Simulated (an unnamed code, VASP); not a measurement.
**CaF2 (Fluorite) in two plane-wave programs**

Wanted: the spread between two codes on one cell, functional and k mesh.

Program: the unnamed code. Level of theory: plane waves, with VASP 6.6.1 beside it; relaxation of cell and atoms at PBE and relaxation of cell and atoms at r2SCAN with rVV10. Results are calculated unless marked as measured.

### 1. Set-up

The structure is cubic, space group Fm-3m (No. 225). The conventional cell has a = 5.516 Å, b = 5.516 Å, c = 5.516 Å, α = 90.00°, β = 90.00°, γ = 90.00°. Nearest to Ca lie 8 F at 2.39 Å. F has 4 Ca at 2.39 Å nearest. Farther neighbours and most contacts between anions are not listed.

### 2. VASP: relaxation of cell and atoms, PBE

The relaxed volume is the usual yardstick between codes: its relative difference is about their pressure difference at one cell divided by the bulk modulus.

Lines of VASP's logs that name or quote its potential files are left out.

Input file INCAR:

```
SYSTEM = CaF2
PREC = Accurate
ENCUT = 520
EDIFF = 1E-06
NELM = 100
ISMEAR = 0
SIGMA = 0.03
LREAL = .FALSE.
ALGO = Normal
GGA = PE
NBANDS = 18
LORBIT = 11
LWAVE = .FALSE.
LCHARG = .FALSE.
KPAR = 8
IBRION = 2
NSW = 50
ISIF = 3
EDIFFG = -0.006
```

Input file POSCAR:

```
CaF2
1.0
    0.0000000000      2.7580413626      2.7580413626
    2.7580413626      0.0000000000      2.7580413626
    2.7580413626      2.7580413626      0.0000000000
Ca F
1 2
Direct
    0.0000000000      0.0000000000      0.0000000000
    0.7500000000      0.7500000000      0.7500000000
    0.2500000000      0.2500000000      0.2500000000
```

Input file KPOINTS:

```
Automatic mesh
0
Gamma
8 8 8
0 0 0
```

The projector-augmented-wave data sets are Ca_sv and F (PBE family, release 64).

Run with:

```console
> mpirun -np 8 vasp_std
```

Numbers of over 12 decimals in the logs are rounded to 6 here.

The program printed:

```text
[banner, memory and clock lines left out]
running    8 mpi-ranks, on    1 nodes
 distrk:  each k-point on    1 cores,    8 groups
 distr:  one band on    1 cores,    1 groups

 POSCAR found type information on POSCAR CaF
 POSCAR found :  2 types and       3 ions
|                                                                             |
|           W    W    AA    RRRRR   N    N  II  N    N   GGGG   !!!           |
|           W    W   A  A   R    R  NN   N  II  NN   N  G    G  !!!           |
|           W    W  A    A  R    R  N N  N  II  N N  N  G       !!!           |
|           W WW W  AAAAAA  RRRRR   N  N N  II  N  N N  G  GGG   !            |
|           WW  WW  A    A  R   R   N   NN  II  N   NN  G    G                |
|           W    W  A    A  R    R  N    N  II  N    N   GGGG   !!!           |
|                                                                             |
|     For optimal performance we recommend to set                             |
|       NCORE = 2 up to number-of-cores-per-socket                            |
|     NCORE specifies how many cores store one orbital (NPAR=cpu/NCORE).      |
|     This setting can greatly improve the performance of VASP for DFT.       |
|     The default, NCORE=1 might be grossly inefficient on modern             |
|     multi-core architectures or massively parallel machines. Do your        |
|     Unfortunately you need to use the default for GW and RPA                |
|     calculations (for HF NCORE is supported but not extensively tested      |
|     yet).                                                                   |
|                                                                             |

 LDA part: xc-table for (Slater+PW92), standard interpolation
 POSCAR, INCAR and KPOINTS ok, starting setup
 FFT: planning ... GRIDC
 FFT: planning ... GRID_SOFT
 FFT: planning ... GRID
 WAVECAR not read
 entering main loop
       N       E                     dE             d eps       ncg     rms          rms(c)
DAV:   1     0.219325908321E+03    0.21933E+03   -0.13589E+04  1044   0.135E+03
DAV:   2    -0.797195417666E+01   -0.22730E+03   -0.22186E+03  1292   0.363E+02
DAV:   3    -0.183039575820E+02   -0.10332E+02   -0.10304E+02  1146   0.832E+01
DAV:   4    -0.186489657883E+02   -0.34501E+00   -0.34470E+00  1700   0.120E+01
DAV:   5    -0.186516479587E+02   -0.26822E-02   -0.26821E-02  1196   0.123E+00    0.803E+00
DAV:   6    -0.173146063467E+02    0.13370E+01   -0.61944E+00  1084   0.169E+01    0.309E+00
DAV:   7    -0.173169499589E+02   -0.23436E-02   -0.15171E-01  1270   0.359E+00    0.171E+00
DAV:   8    -0.173362637924E+02   -0.19314E-01   -0.39250E-02  1230   0.216E+00    0.184E-01
DAV:   9    -0.173399073464E+02   -0.36436E-02   -0.80247E-03  1334   0.634E-01    0.140E-01
DAV:  10    -0.173406587947E+02   -0.75145E-03   -0.14879E-03  1118   0.313E-01    0.159E-02
DAV:  11    -0.173406775381E+02   -0.18743E-04   -0.51765E-05  1420   0.628E-02    0.999E-03
DAV:  12    -0.173406842461E+02   -0.67080E-05   -0.15029E-05  1274   0.352E-02    0.455E-03
DAV:  13    -0.173406840599E+02    0.18623E-06   -0.43122E-06  1330   0.170E-02
   1 F= -.17340684E+02 E0= -.17340684E+02  d E =-.173407E+02
 curvature:   0.00 expect dE= 0.000E+00 dE for cont linesearch  0.000E+00
 trial: gam= 0.00000 g(F)=  0.181E-48 g(S)=  0.162E-04 ort = 0.000E+00 (trialstep = 0.100E+01)
 search vector abs. value=  0.162E-04
 bond charge predicted
       N       E                     dE             d eps       ncg     rms          rms(c)
DAV:   1    -0.173408481227E+02   -0.16388E-03   -0.37955E-03  1216   0.583E-01    0.102E-01
DAV:   2    -0.173406912535E+02    0.15687E-03   -0.71440E-04  1110   0.204E-01    0.258E-02
DAV:   3    -0.173406767940E+02    0.14460E-04   -0.28656E-05  1490   0.619E-02    0.109E-02
DAV:   4    -0.173406742369E+02    0.25571E-05   -0.15682E-05  1616   0.294E-02    0.366E-03
DAV:   5    -0.173406742302E+02    0.67166E-08   -0.21237E-07   616   0.454E-03
   2 F= -.17340674E+02 E0= -.17340674E+02  d E =0.982968E-05
 trial-energy change:    0.000010  1 .order   -0.000001   -0.000016    0.000015
 step:   0.5195(harm=  0.5195)  dis= 0.00000  next Energy=   -17.340688 (dE=-0.420E-05)
 reached required accuracy - stopping structural energy minimisation
```

Parts of OUTCAR (step 2):

```text
ion  position               nearest neighbor table
   1  0.000  0.000  0.000-   2 2.39   2 2.39   2 2.39   2 2.39   3 2.39   3 2.39   3 2.39   3 2.39

  LATTYP: Found a face centered cubic cell.
 ALAT       =     5.5160827252

 Subroutine GETGRP returns: Found 48 space group operations
 (whereof 48 operations were pure point group operations)

The static configuration has the point symmetry O_h .

 Found     29 irreducible k-points:

   k-points           NKPTS =     29   k-points in BZ     NKDIM =     29   number of bands    NBANDS=     18

   dimension x,y,z NGX =    30 NGY =   30 NGZ =   30
   dimension x,y,z NGXF=    60 NGYF=   60 NGZF=   60

   ENCUT  =  520.0 eV  38.22 Ry    6.18 a.u.   7.25  7.25  7.25*2*pi/ulx,y,z

   NELECT =      24.0000    total number of electrons

 k-points in reciprocal lattice and weights: Automatic mesh
   0.00000000  0.00000000  0.00000000       0.002
   0.12500000  0.00000000  0.00000000       0.016
   0.25000000  0.00000000  0.00000000       0.016
   0.37500000  0.00000000  0.00000000       0.016
   0.50000000  0.00000000  0.00000000       0.008
   0.12500000  0.12500000  0.00000000       0.012
   0.25000000  0.12500000  0.00000000       0.047
   0.37500000  0.12500000  0.00000000       0.047
   0.50000000  0.12500000  0.00000000       0.047
[...]
-0.37500000  0.50000000  0.12500000       0.023
  -0.25000000  0.50000000  0.25000000       0.012

 average (electrostatic) potential at core
       1 -46.1556       2 -76.9717       3 -76.9717

 E-fermi :  -0.9889

 k-point     1 :       0.0000    0.0000    0.0000
  band No.  band energies     occupation
    ...
      8      -3.1436      2.00000
      9      -3.1436      2.00000
     10      -1.3784      2.00000
     11      -1.3784      2.00000
     12      -1.3784      2.00000
     13       5.9708      0.00000
     14       7.9162      0.00000
     15       7.9162      0.00000
     16       9.8606      0.00000
     17       9.8606      0.00000
    ...

 k-point     2 :       0.1250    0.0000    0.0000
  band No.  band energies     occupation
    ...
      8      -3.0769      2.00000
      9      -3.0252      2.00000
     10      -1.5531      2.00000
     11      -1.4469      2.00000
     12      -1.4469      2.00000
     13       6.3649      0.00000
     14       7.9459      0.00000
     15       7.9459      0.00000
     16       9.7176      0.00000
     17       9.8239      0.00000
    ...

 k-point     3 :       0.2500    0.0000    0.0000
  band No.  band energies     occupation
    ...
      8      -2.9011      2.00000
      9      -2.7444      2.00000
     10      -1.9195      2.00000
     11      -1.6222      2.00000
     12      -1.6222      2.00000
     13       7.2655      0.00000
     14       8.0174      0.00000
     15       8.0174      0.00000
     16       9.4891      0.00000
     17       9.7354      0.00000
    ...

  Total       -0.0169350     -0.0169350     -0.0169350     -0.0000000      0.0000000     -0.0000000
  in kB       -0.6460706     -0.6460706     -0.6460706     -0.0000000      0.0000000     -0.0000000
  external PRESSURE =      -0.6460706 kB  Pullay stress =       0.0000000 kB

  energy-cutoff  :      520.00
  volume of cell :       42.00
      direct lattice vectors                 reciprocal lattice vectors
    -0.000000000  2.758853342  2.758853342    -0.181234715  0.181234715  0.181234715
     2.758853342 -0.000000000  2.758853342     0.181234715 -0.181234715  0.181234715
     2.758853342  2.758853342  0.000000000     0.181234715  0.181234715 -0.181234715

 POSITION                                       TOTAL-FORCE (eV/Angst)
 -----------------------------------------------------------------------------------
      2.75885      2.75885      0.00000        -0.000000      0.000000      0.000000
      4.13828      4.13828      4.13828         0.000000      0.000000     -0.000000
      1.37943      1.37943      1.37943        -0.000000     -0.000000      0.000000
 -----------------------------------------------------------------------------------
    total drift:                                0.000000     -0.000000      0.000000

  FREE ENERGIE OF THE ION-ELECTRON SYSTEM (eV)
  ---------------------------------------------------
  free  energy   TOTEN  =       -17.3406742302 eV

  energy  without entropy=      -17.3406742302  energy(sigma->0) =      -17.34067423

 reached required accuracy - stopping structural energy minimisation

 total charge
# of ion       s       p       d       tot
------------------------------------------
    1        2.019   5.866   0.203   8.087
    2        1.733   4.384   0.000   6.117
    3        1.733   4.384   0.000   6.117
--------------------------------------------------
tot          5.485  14.634   0.203  20.322

[... 3 further parts left out ...]
```

### 3. The unnamed code: relaxation of cell and atoms, PBE

The unnamed code runs on its default PAW (the set named soft_2) files.

The same cell, functional, mesh and smearing now go to the unnamed code, which takes its cutoff from its data sets.

Input file input.yaml:

```yaml
crystal:
  lattice:
    - [0.0, 2.7580413626, 2.7580413626]
    - [2.7580413626, 0.0, 2.7580413626]
    - [2.7580413626, 2.7580413626, 0.0]
  atoms:
    - { symbol: Ca, position: [0.0, 0.0, 0.0] }
    - { symbol: F, position: [0.75, 0.75, 0.75] }
    - { symbol: F, position: [0.25, 0.25, 0.25] }
hamiltonian:
  xc: pbe
  pseudopotentials: { kind: paw }
kpoints:
  mp_grid: { grid: [8, 8, 8] }
scf:
  occupations: { method: gaussian, width: 0.03 }
relax:
  f_tol: 0.01
  max_steps: 60
  cell: { stress_tol: 0.05 }
output:
  forces: true
  stress: true
```

Run with:

```console
> dft run input.yaml --threads 4 --pin off --max-ram 9216MiB --backend cpu --events-out ev --progress --plain --runs-dir out
```

The program printed:

```text
Engine: dft, aarch64-unknown-linux-gnu
Pseudopotentials: kind: paw
Pseudopotential: Ca, paw, valence charge 10, recommended cutoff 420 eV (normal), Ca.paw
Pseudopotential: F, paw, valence charge 7, recommended cutoff 420 eV (normal), F.paw
Functional definition: PBE
  parameter kappa = 0.804
  parameter beta = 0.066725
  exchange = pbe_x(kappa = kappa, mu = beta*pi^2/3)
  correlation = pbe_c(beta = beta)
Crystal: 3 atoms, lattice volume = 41.960 Å³
Basis set: ecut = 420 eV, 869 PW (Γ), exchange–correlation on 54×54×54 points (8 copies of the dense FFT grid, shifted against one another)
Bands: 16, of which v1, the nominal top of the filled ones, is band 12 counted from 1 (11 counted from 0)
Symmetry: 48 space group operations
Space group: Fm-3m (ITA 225), of the structure as read, at distance tolerance 3.5e-5 Å
k-points: 29 of 512
Non-local potential: Ca, projectors of the file, l = 0: 3, l = 1: 2, l = 2: 2
Non-local potential: F, projectors of the file, l = 0: 2, l = 1: 2, l = 2: 1
PAW form: soft (Blöchl's): semilocal exchange-correlation on the pseudo side does not see the compensation charge
PAW one-centre angular grid: Ca, 110 points (default); XC on 64 Gauss nodes
PAW one-centre angular grid: F, 110 points (default); XC on 64 Gauss nodes
Initial density: superposition of atomic densities (neutral atoms: chi_scale 0, normalization atom), corrected by the library's trained network
Initial wavefunctions: pseudopotential atomic-orbital guess
Functional: x = pbe(κ = 0.804, μ = 0.219515), c = pbe(β = 0.066725)
SCF iter   1: F=—  HF=-3439.810698 eV  |F-HF|=—  |Δ(HF+E_count)|=         —  Δρ=7.27e-4  dr2=1.28e-4  ethr=1.77e-3  ⟨swp⟩=7.1  Hψ=2901  notcnv=0
preconditioner: auto → none  [insulator: Δε(μ)=7.127 eV  Ē_g=18.270 eV  σ=0.030 eV  W_gap=1.00  n_scr=14 (ndim 8)  ℏωp=26.9 eV  f_vac=0.129  D(μ)=0.00/eV (n_scr^D=0)  ε∞_Penn≈3.2]
SCF iter   2: F=—  HF=-3439.811033 eV  |F-HF|=—  |Δ(HF+E_count)|=   3.35e-4  Δρ=1.04e-3  dr2=3.41e-4  ethr=5.34e-7  ⟨swp⟩=2.4  Hψ=1075  notcnv=0
SCF iter   3: F=—  HF=-3439.810977 eV  |F-HF|=—  |Δ(HF+E_count)|=   5.68e-5  Δρ=4.14e-4  dr2=6.02e-5  ethr=5.34e-7  ⟨swp⟩=2.0  Hψ=638  notcnv=0
SCF iter   4: F=—  HF=-3439.810687 eV  |F-HF|=—  |Δ(HF+E_count)|=   2.90e-4  Δρ=6.89e-5  dr2=1.11e-6  ethr=2.51e-7  ⟨swp⟩=2.0  Hψ=721  notcnv=0
iter 5 did not close the SCF: its close was put off for the readings that it lacked (scf_convergence_deferred on its scf_iter line)
SCF iter   5: F=-3439.810690 eV  HF=-3439.810690 eV  |F-HF|=1.47e-8  |Δ(HF+E_count)|=   3.12e-6  Δρ=1.74e-5  dr2=7.11e-8  ethr=4.63e-9  ⟨swp⟩=2.0  Hψ=812  notcnv=0
SCF iter   6: F=-3439.810690 eV  HF=-3439.810690 eV  |F-HF|=3.76e-9  |Δ(HF+E_count)|=   2.25e-8  Δρ=4.84e-6  dr2=7.51e-9  ethr=2.96e-10  ⟨swp⟩=1.8  Hψ=1555  notcnv=0
SCF 1 converged in 6 iterations: F = -3439.810690 eV  dr2 = 7.51e-9
  greatest PAW one-centre occupation: 0.995 electrons in one spin orbital (limit 2), on the Ca atom at site 0 (counted from 0), in its partial waves of l = 0
relax step   1: F+E_penalty+E_count = -3439.81069023 eV  Δ(F+E_penalty+E_count) = +0.000e0 eV  max|allowed force component| = 4.240e-18 eV/Å  Δτ_max = 0.0000 Å  P = -0.214 GPa  Ω = 41.960 Å³  (6 SCF iters, dr2 threshold 1.00e-7 eV, accepted)
[...]
relax step   2: F+E_penalty+E_count = -3439.81110292 eV  Δ(F+E_penalty+E_count) = -4.127e-4 eV  max|allowed force component| = 2.660e-17 eV/Å  Δτ_max = 0.0000 Å  P = -0.015 GPa  Ω = 41.861 Å³  energy of the carried Pulay correction = +3.424e-4 eV  (4 SCF iters, dr2 threshold 1.14e-7 eV, accepted)
[...]
relax step   3: F+E_penalty+E_count = -3439.81079013 eV  Δ(F+E_penalty+E_count) = +3.128e-4 eV  max|allowed force component| = 2.698e-17 eV/Å  Δτ_max = 0.0000 Å  P = -0.033 GPa  Ω = 41.861 Å³  stress off target by 3.28e-2 GPa  SCF on the basis re-selected at this cell (its energy is not comparable with the rows above)  (7 SCF iters)
basis re-selected at this cell: Δ(F+E_penalty+E_count) = +3.128e-4 eV, ΔP = -0.018 GPa vs the last step (what re-selecting the basis moved, of the pressure what is left beyond the Pulay correction that the steps carried, after the strain that the cell walked since its last selection, with what the two solves' SCF thresholds leave and, on support functions, any second-order correction that the steps lacked; it is no m [...]
SCF converged after 7 iterations
Free energy (F): -3439.810790 eV
Harris-Foulkes:  -3439.810790 eV  (|F-HF|=2.73e-12)
Internal energy: -3439.810790 eV  (E = F + TS)
E sigma→0 (E₀):  -3439.810790 eV
Fermi energy:    6.638366 eV
--- Per-component energies (eV) ---
  E_band       = -193.081807
  E_kinetic    = 693.052024
  E_local      = -1810.769452  (includes V_loc(G=0)·N_el)
  E_nonlocal   = 210.003679
  E_hartree    = 644.811477
  E_xc         = -298.815229
  E_vxc        = -378.282515  (∫ρ·V_xc dr)
  E_paw        = -1259.455043  (= ΣΔE_a)
  E_vpaw       = -196.712569  (= ΣTr[D̂ρ^β])
  E_aug_tail   = 0.004084  (compensation charges beyond the density's cutoff)
  E_ewald      = -1618.642330
  E_smearing   = -0.000000  (= −TS)
  E_closure    = 0.000000  (closes the sum)
  Σ components = -3439.810790   (vs F -3439.810790, Δ=0.00e0)
--- Forces (eV/Å), atoms counted from 1 ---
  atom   1  Ca    -0.00000000     0.00000000     0.00000000
  atom   2  F     -0.00000000    -0.00000000    -0.00000000
  atom   3  F      0.00000000     0.00000000     0.00000000
  max |Σ_I F_I| component: 2.31e-18 eV/Å
--- Stress (GPa, compression-positive) ---
       -0.032780      -0.000000      -0.000000
       -0.000000      -0.032780      -0.000000
       -0.000000       0.000000      -0.032780
  P = ⅓ Tr σ = -0.0328 GPa (-0.328 kbar)
--- Relaxed structure (2 steps of the walk, 2 accepted, 1 SCFs on fresh bases) ---
  F+E_penalty+E_count = -3439.81079013 eV   max|allowed force component| = 2.698e-17 eV/Å   (the final SCF, on the basis selected at the relaxed cell)
  cell:  # Å, volume = 41.8613 Å³
    - [0, 2.755883, 2.755883]
    - [2.755883, 0, 2.755883]
    - [2.755883, 2.755883, 0]
  atoms:
    - { symbol: Ca, position: [0, 0, 0] }
    - { symbol: F, position: [0.750000, 0.750000, 0.750000] }
    - { symbol: F, position: [0.25, 0.25, 0.25] }
```

The job ended after 2 s (4 threads of Arm Neoverse N1, shared host; peak memory 0.29 GiB).

### 4. Side by side

Known differences besides the PAW data sets themselves: both relaxations stop at a tolerance, which leaves soft axes loose, and VASP keeps its plane-wave basis; the cutoff is 420 eV in the unnamed code and 520 eV in VASP; VASP leaves aspherical gradient terms in its spheres out (LASPH is not set), the unnamed code keeps them; the unnamed code adds a Pulay correction to the stress that steers its cell, VASP none. Total energies have different zeros and are not compared.

Compared:

```
                                         quantity  unnamed  VASP  difference
                                      volume (Å³)   41.86  42.00     -0.32 %
edge a after relaxation, in the typed setting (Å)   3.897  3.902     -0.11 %
```

The walks stopped with -0.03 GPa left in the unnamed code and -0.06 GPa in VASP; each walk ends within a tolerance, so the volume difference is uncertain by about these residues over the bulk modulus, most in soft cells.

[end of part 1 of 2]

[Lines on the potential files, build, host, timing and source positions are cut from VASP's logs without a mark.]

[Logs are printed without paths, hosts, clocks, repeated set-up lines and the standing remarks that a program may print on its own settings, such as how far it seeks lower states.]

[Hosts, paths, dates, database ids (printed as entryN), source tags and the programs' standing remarks are cut or masked in the printed files.]
